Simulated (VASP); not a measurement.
# Mg11B25C24 (a cell with a defect) in VASP: a series of runs, part 2 of 2

VASP 6.6.1. Earlier steps stand in the parts before.

### Step 3. Single point, PBE0, collinear spin

POSCAR reads:

```
Mg11B25C24
1.0
    4.6170489600      7.1710112000      0.0000000000
   -4.6170489600      7.1710112000      0.0000000000
    0.0000000000      0.0000000000      8.2976884700
Mg B C
11 25 24
Direct
   -0.0017591093      0.5005024347      0.1663125486
    0.5001314248      0.0033730718      0.1662913132
    0.0059274351      0.0002020839     -0.0006228124
    0.4987279191      0.5068735988     -0.0129153123
   -0.0085282952      0.5056933865      0.4978172950
    0.5069191188     -0.0133640894      0.4983288875
    0.0059401653      0.0001914871      0.3332412683
    0.4987650603      0.5068577404      0.3455224570
   -0.0086112414      0.5057802199      0.8348017618
    0.5069271087     -0.0133620768      0.8342196191
    0.0050674551      0.0026026181      0.6663205237
    0.3086592721      0.4268305779      0.1663149662
    0.8082875974      0.9299903091      0.1663241368
    0.1953874524      0.0782721145      0.1663041295
    0.6922058773      0.5739599334      0.1663012076
    0.4263856314      0.8072245639     -0.0006911238
    0.9235837949      0.3060442446     -0.0006199000
    0.0768295924      0.6955328552      0.0000603730
    0.5783517722      0.1976150859     -0.0004951225
    0.2978868614      0.4208863897      0.4949367211
    0.8103394378      0.9260968899      0.4988808953
    0.1965557086      0.0786914011      0.4997562640
    0.6932077042      0.5764459910      0.5023174532
    0.4263847616      0.8072207887      0.3332921995
    0.9235785306      0.3060410495      0.3332244263
    0.0768287493      0.6955487262      0.3325940754
    0.5783654160      0.1976251782      0.3331371795
    0.4369027269      0.4083976702      0.6663680210
    0.2978440117      0.4208280430      0.8376844997
    0.8103234673      0.9260807970      0.8337456057
    0.1965596604      0.0786996961      0.8328492050
    0.6931997352      0.5764528526      0.8302825648
    0.4254895248      0.8010708945      0.6663038314
    0.9239641562      0.3092170974      0.6663088502
    0.0783380433      0.6966366150      0.6663173375
    0.5777545374      0.1808798060      0.6663077670
    0.0022688890      0.2192478074      0.1663050494
    0.5024476368      0.7196738605      0.1663046030
    0.4990775172      0.2865912258      0.1663230061
    0.9987341838      0.7836582108      0.1663288551
    0.2181413519      0.5036315682      0.0005394784
    0.7213127570      0.0081727094     -0.0013282819
    0.2834635439      1.0018263508     -0.0003234581
    0.7802745570      0.4980462776     -0.0010548604
    0.0019104137      0.2189604017      0.4995759415
    0.5040598620      0.7210408413      0.4994626332
    0.4929096440      0.2807449808      0.5047829628
    1.0005082369      0.7812932336      0.4998707960
    0.2181550093      0.5036489111      0.3320934213
    0.7213211817      0.0081842915      0.3339668792
    0.2834604982      1.0018306226      0.3329269312
    0.7802894566      0.4980650424      0.3336536631
    0.0019059096      0.2189680992      0.8330302666
    0.5040502860      0.7210404527      0.8331359551
    0.4928992688      0.2807113484      0.8278539522
    1.0005162566      0.7812762487      0.8327749328
    0.2235229813      0.5024737239      0.6663097063
    0.7239347199      0.0000506143      0.6663109511
    0.2844047160      0.9984881752      0.6663010733
    0.7869825305      0.5028526339      0.6663024467
```

INCAR.step1 reads:

```
SYSTEM = Mg11B25C24
PREC     = Accurate       ! precision mode
ENCUT    = 520            ! plane-wave cutoff, eV
EDIFF    = 1E-5           ! SCF threshold, eV
ISMEAR   = -1             ! smearing method
SIGMA    = 0.01           ! smearing width, eV
LREAL    = Auto         
LASPH    = .True.         ! aspherical terms in the spheres
NELM     = 150            ! most SCF steps
ALGO     = Normal         ! electronic algorithm
ISIF     = 2              ! what is computed and relaxed
LWAVE    = .True.         ! write WAVECAR
LCHARG   = .False.        ! write CHGCAR
ISPIN    = 2              ! spin polarisation
MAGMOM   = 0 0 0 0 0 0 0 0 0 0 0 0.01 0 0 0 0 0 0 0.01 0 0 0 0 0 0 0 0.01 0.23 0 0 0 0 0 0 0.01 0 0 0 0 0.01 0 0 0.01 0 0 0.01 0.01 0 0 0 0.01 0 0 0.01 0.01 0 0 0 0.01 0 ! initial moments
LORBIT   = 11             ! projections on sites
NUPDOWN  = 1.0            ! fixed moment
NBANDS   = 136            ! bands
GGA      = PE             ! functional
LUSENCCL = .False.
```

INCAR.step2 reads:

```
SYSTEM = Mg11B25C24
PREC     = Accurate       ! precision mode
ENCUT    = 520            ! plane-wave cutoff, eV
EDIFF    = 1E-6           ! SCF threshold, eV
ISMEAR   = -1             ! smearing method
SIGMA    = 0.01           ! smearing width, eV
LREAL    = Auto         
LASPH    = .True.         ! aspherical terms in the spheres
NELM     = 150            ! most SCF steps
ALGO     = Normal         ! electronic algorithm
ISIF     = 2              ! what is computed and relaxed
LWAVE    = .False.        ! write WAVECAR
LCHARG   = .False.        ! write CHGCAR
ISPIN    = 2              ! spin polarisation
MAGMOM   = 0 0 0 0 0 0 0 0 0 0 0 0.01 0 0 0 0 0 0 0.01 0 0 0 0 0 0 0 0.01 0.23 0 0 0 0 0 0 0.01 0 0 0 0 0.01 0 0 0.01 0 0 0.01 0.01 0 0 0 0.01 0 0 0.01 0.01 0 0 0 0.01 0 ! initial moments
LORBIT   = 11             ! projections on sites
NUPDOWN  = 1.0            ! fixed moment
GGA      = PE             ! functional
LHFCALC  = .True.         ! exact exchange
AEXX     = 0.25           ! exact-exchange fraction
PRECFOCK = Fast         
NBANDS   = 136            ! bands
ISTART   = 1            
LUSENCCL = .False.
```

KPOINTS reads:

```
Automatic mesh
0
Gamma
  1 1 1
  0 0 0
```

Potentials or basis: VASP PAW PBE potentials, release 64 (Mg, B, C).

Command:

```console
$ cat potpaw_PBE.64/Mg/POTCAR potpaw_PBE.64/B/POTCAR potpaw_PBE.64/C/POTCAR > POTCAR
$ cp INCAR.step1 INCAR
$ mpirun -np 1 vasp_gam > vasp.out
$ cp INCAR.step2 INCAR
$ mpirun -np 1 vasp_gam > vasp.out
```

OUTCAR:

```text
SYSTEM = Mg11B25C24
   PREC = Accurate
   ENCUT = 520
   EDIFF = 1E-6
   ISMEAR = -1
   LREAL = Auto
   LASPH = .True.
   NELM = 150
   ISIF = 2
   ISPIN = 2
   LORBIT = 11
   NUPDOWN = 1.0
   GGA = PE
   LHFCALC = .True.
   AEXX = 0.25
   PRECFOCK = Fast
   ISTART = 1

 ion  position               nearest neighbor table
   1  0.998  0.501  0.166-  52 2.33  44 2.33  41 2.33  49 2.34  37 2.38  40 2.42  15 2.42  25 2.44
                            17 2.44  12 2.46  18 2.46  26 2.46   5 2.75   9 2.75
   2  0.500  0.003  0.166-  43 2.31  51 2.31  42 2.36  50 2.36  14 2.41  38 2.41  39 2.41  13 2.44
                            16 2.45  24 2.45  19 2.45  27 2.45   6 2.76  10 2.76
   3  0.006  0.000  0.999-  53 2.31  37 2.32  40 2.33  56 2.34  43 2.37  42 2.40  17 2.40  18 2.41
                            14 2.42  31 2.43  30 2.44  13 2.44  11 2.76   7 2.77
   4  0.499  0.507  0.987-  54 2.24  55 2.36  38 2.36  32 2.37  44 2.37  16 2.38  39 2.40  41 2.41
                            19 2.44  15 2.46  29 2.46  12 2.49  28 2.90   8 2.97
   5  0.991  0.506  0.498-  60 2.24  52 2.28  23 2.36  49 2.37  48 2.38  20 2.41  45 2.41  57 2.41
                            34 2.43  25 2.43  26 2.45  35 2.48   1 2.75   9 2.80
   6  0.507  0.987  0.498-  46 2.28  51 2.31  59 2.32  50 2.35  58 2.36  24 2.36  33 2.42  21 2.42
                            36 2.43  22 2.43  47 2.46  27 2.53   2 2.76  10 2.79
   7  0.006  0.000  0.333-  45 2.31  37 2.32  40 2.33  48 2.34  51 2.37  50 2.40  25 2.40  26 2.41
                            14 2.42  22 2.43  21 2.44  13 2.44  11 2.76   3 2.77
[... 610 lines left out ...]
     0.000000000  0.000000000  8.297688470     0.000000000 -0.000000000  0.120515491

 POSITION                                       TOTAL-FORCE (eV/Angst)
 -----------------------------------------------------------------------------------
      2.29808     10.74751      1.38001         0.024854     -0.056131     -0.000160
      2.29356      3.61064      1.37983        -0.001093     -0.078403      0.000051
      0.02643      0.04395      8.29252        -0.016383      0.073369      0.036208
     -0.03761      7.21118      8.19052        -0.013150      0.049820     -0.122645
      2.24286     10.73619      4.13073        -0.002247     -0.066909      0.081110
     -2.21488     10.71030      4.13498        -0.066975     -0.085880      0.048441
[... 52 lines left out ...]
     -3.29696      9.19964      5.52876         0.039160     -0.049614     -0.003456
      1.31184      9.24942      5.52877         0.223164      0.056238      0.000177
 -----------------------------------------------------------------------------------
    total drift:                                0.002368     -0.029839      0.015675

  FREE ENERGIE OF THE ION-ELECTRON SYSTEM (eV)
  ---------------------------------------------------
  free  energy   TOTEN  =      -487.0099236628 eV

  energy  without entropy=     -487.0099236628  energy(sigma->0) =     -487.00992366

 total charge

# of ion       s       p       d       tot
------------------------------------------
    1        0.156   0.186   0.059   0.402
    2        0.156   0.187   0.058   0.401
    3        0.159   0.191   0.061   0.411
    4        0.149   0.178   0.057   0.384
    5        0.163   0.192   0.061   0.416
    6        0.163   0.191   0.062   0.417
[... 52 lines left out ...]
   59        0.843   1.699   0.000   2.542
   60        0.851   1.708   0.000   2.559
--------------------------------------------------
tot         40.010  76.208   0.661 116.879

 magnetization (x)

# of ion       s       p       d       tot
------------------------------------------
    1       -0.000  -0.000   0.000  -0.001
    2       -0.001  -0.000   0.000  -0.001
    3       -0.000   0.000   0.000   0.000
    4       -0.001  -0.000   0.001  -0.000
    5        0.003   0.002   0.000   0.005
    6        0.003   0.000   0.002   0.005
[... 52 lines left out ...]
   59        0.001   0.008   0.000   0.009
   60        0.002   0.000   0.000   0.002
--------------------------------------------------
tot          0.115   0.413   0.007   0.535
```

OSZICAR.step1:

```text
N       E                     dE             d eps       ncg     rms          rms(c)
DAV:   1     0.130219811738E+04    0.13022E+04   -0.98959E+04   552   0.135E+03
DAV:   2    -0.288231697656E+03   -0.15904E+04   -0.14610E+04   824   0.294E+02
DAV:   3    -0.454578917363E+03   -0.16635E+03   -0.16346E+03   648   0.922E+01
DAV:   4    -0.459701689373E+03   -0.51228E+01   -0.51072E+01   656   0.174E+01
DAV:   5    -0.459831753953E+03   -0.13006E+00   -0.13000E+00   680   0.288E+00    0.333E+01
DAV:   6    -0.416883975307E+03    0.42948E+02   -0.89815E+01   640   0.187E+01    0.154E+01
DAV:   7    -0.411133280039E+03    0.57507E+01   -0.15756E+01   648   0.856E+00    0.795E+00
DAV:   8    -0.410471086098E+03    0.66219E+00   -0.28691E+00   656   0.396E+00    0.177E+00
DAV:   9    -0.410482061789E+03   -0.10976E-01   -0.25202E-01   632   0.135E+00    0.794E-01
DAV:  10    -0.410484871392E+03   -0.28096E-02   -0.38724E-02   640   0.525E-01    0.368E-01
DAV:  11    -0.410484803215E+03    0.68177E-04   -0.54141E-03   624   0.240E-01    0.152E-01
DAV:  12    -0.410485087502E+03   -0.28429E-03   -0.87882E-04   648   0.860E-02    0.804E-02
DAV:  13    -0.410485286189E+03   -0.19869E-03   -0.36397E-04   624   0.507E-02    0.392E-02
DAV:  14    -0.410485340352E+03   -0.54162E-04   -0.62679E-05   616   0.233E-02    0.174E-02
DAV:  15    -0.410485353965E+03   -0.13613E-04   -0.19562E-05   480   0.124E-02    0.626E-03
DAV:  16    -0.410485356446E+03   -0.24818E-05   -0.51754E-06   368   0.576E-03
   1 F= -.41048536E+03 E0= -.41048536E+03  d E =-.420052E-06  mag=     1.0000
```

It took 10 min on 1 × NVIDIA H100 80GB with 1 thread of AMD EPYC 7R13 (Zen 3), shared host; peak memory 1.6 GiB.

Results:

```yaml
Free_energy: -487.0099 eV
Pressure: -2.0 GPa
Largest_force: 1.266 eV/Å
Net_moment: 1.00 μB per cell
Site_moments: Mg -0.00, +0.00, +0.01 (each value once); B +0.02, +0.00, -0.00, +0.01, +0.32 (each value once); C +0.01, +0.00, -0.00, +0.02, -0.01 (each value once) μB
Valence_electrons_inside_the_program's_atomic_spheres: Mg 0.40, 0.41, 0.38, 0.42 (each value once); B 2.06, 2.04, 2.05, 2.00, 1.87, 2.02, 2.09 (each value once); C 2.56, 2.55, 2.57, 2.58, 2.54 (each value once)
```

Forces in eV/Å, atoms in the order of the input:
```
Mg   0.025 -0.056  0.000
Mg  -0.001 -0.078  0.000
Mg  -0.016  0.073  0.036
Mg  -0.013  0.050 -0.123
Mg  -0.002 -0.067  0.081
Mg  -0.067 -0.086  0.048
Mg  -0.018  0.074 -0.036
Mg  -0.014  0.049  0.120
Mg   0.000 -0.066 -0.080
Mg  -0.067 -0.087 -0.045
Mg   0.019  0.077 -0.001
B    0.078 -0.001  0.001
B    0.041 -0.023  0.000
B   -0.105 -0.013 -0.001
B   -0.162  0.019 -0.001
B   -0.067  0.179 -0.103
B   -0.189  0.110  0.062
B    0.115 -0.121  0.002
B    0.015 -0.113 -0.096
B    0.268  0.129  0.117
B    0.141  0.139  0.097
B   -0.125 -0.164  0.095
B   -0.299 -0.259  0.092
B   -0.067  0.178  0.103
B   -0.190  0.110 -0.061
B    0.118 -0.123 -0.004
B    0.014 -0.113  0.096
B   -0.011  1.266 -0.003
B    0.266  0.132 -0.110
B    0.144  0.144 -0.094
B   -0.124 -0.165 -0.096
B   -0.299 -0.263 -0.093
B    0.003 -0.009 -0.001
B   -0.217  0.062 -0.001
B    0.212 -0.005  0.001
B   -0.128 -0.030  0.000
C    0.132 -0.099 -0.008
C    0.155 -0.027 -0.007
C   -0.105 -0.024 -0.008
C   -0.089  0.099 -0.006
C   -0.152 -0.040  0.093
C   -0.148  0.046  0.124
C    0.169 -0.034  0.125
C    0.319  0.017  0.106
C    0.260  0.041  0.030
C    0.165  0.223 -0.162
C   -0.068 -0.559 -0.185
C   -0.226 -0.031  0.001
C   -0.153 -0.036 -0.090
C   -0.160  0.038 -0.122
C    0.168 -0.032 -0.126
C    0.323  0.012 -0.100
C    0.263  0.048 -0.023
C    0.165  0.218  0.166
C   -0.062 -0.564  0.188
C   -0.230 -0.037  0.010
C   -0.196 -0.256 -0.001
C   -0.071  0.043 -0.003
C    0.039 -0.050 -0.003
C    0.223  0.056  0.000
```

Stress tensor (GPa, compression positive):
```
-0.16 -0.26  0.00
-0.26  0.80  0.00
 0.00  0.00 -6.55
```

Caveat: the k points lie up to 0.81 Å⁻¹ apart, too coarse for converged energies, forces and pressures; the PAW data sets were made with another functional, which shifts forces and pressure a little; the total moment is fixed, so each spin has its own Fermi level and the state may be an excited one.
